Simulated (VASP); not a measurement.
GeTe2Pb, 4 atoms in the cell. The typed cell holds 4 atoms: a = 4.482 Å, b = 4.482 Å, c = 6.342 Å, α = 90.00°, β = 90.00°, γ = 90.00°. The cell comes from a database or a generator and needn't be the stable form of this composition. The cell isn't the ideal one: atoms moved at random, drawn with an rms of 0.05 Å.

```yaml
Program: VASP 6.6.1
Task: single point
Functional: PBE
Potentials_or_basis: VASP PAW PBE potentials, release 64 (Pb_d, Te, Ge_d)
Cutoff: 520 eV
k_mesh: 6 × 6 × 4
Occupations: fermi-dirac, width 0.05 eV
Spin: no spin polarisation
Further_INCAR_settings: ALGO = Normal; EDIFF = 1e-07; NBANDS = 28
```

Potentials or basis: VASP PAW PBE potentials, release 64 (Pb_d, Te, Ge_d).

Launch:

```sh
$ cat potpaw_PBE.64/Pb_d/POTCAR potpaw_PBE.64/Te/POTCAR potpaw_PBE.64/Ge_d/POTCAR > POTCAR
$ mpirun -np 1 vasp_std > vasp.out
```

Hardware: 1 thread of AMD EPYC 9R45 96-Core Processor (Zen 5) (shared host).

**Question.** How long does it take, and how much memory?

**Answer.** Run time: 2.1 min on 1 thread of AMD EPYC 9R45 96-Core Processor (Zen 5) (shared host), peak memory 0.4 GiB. Counts: scf iterations 14, k points 76.
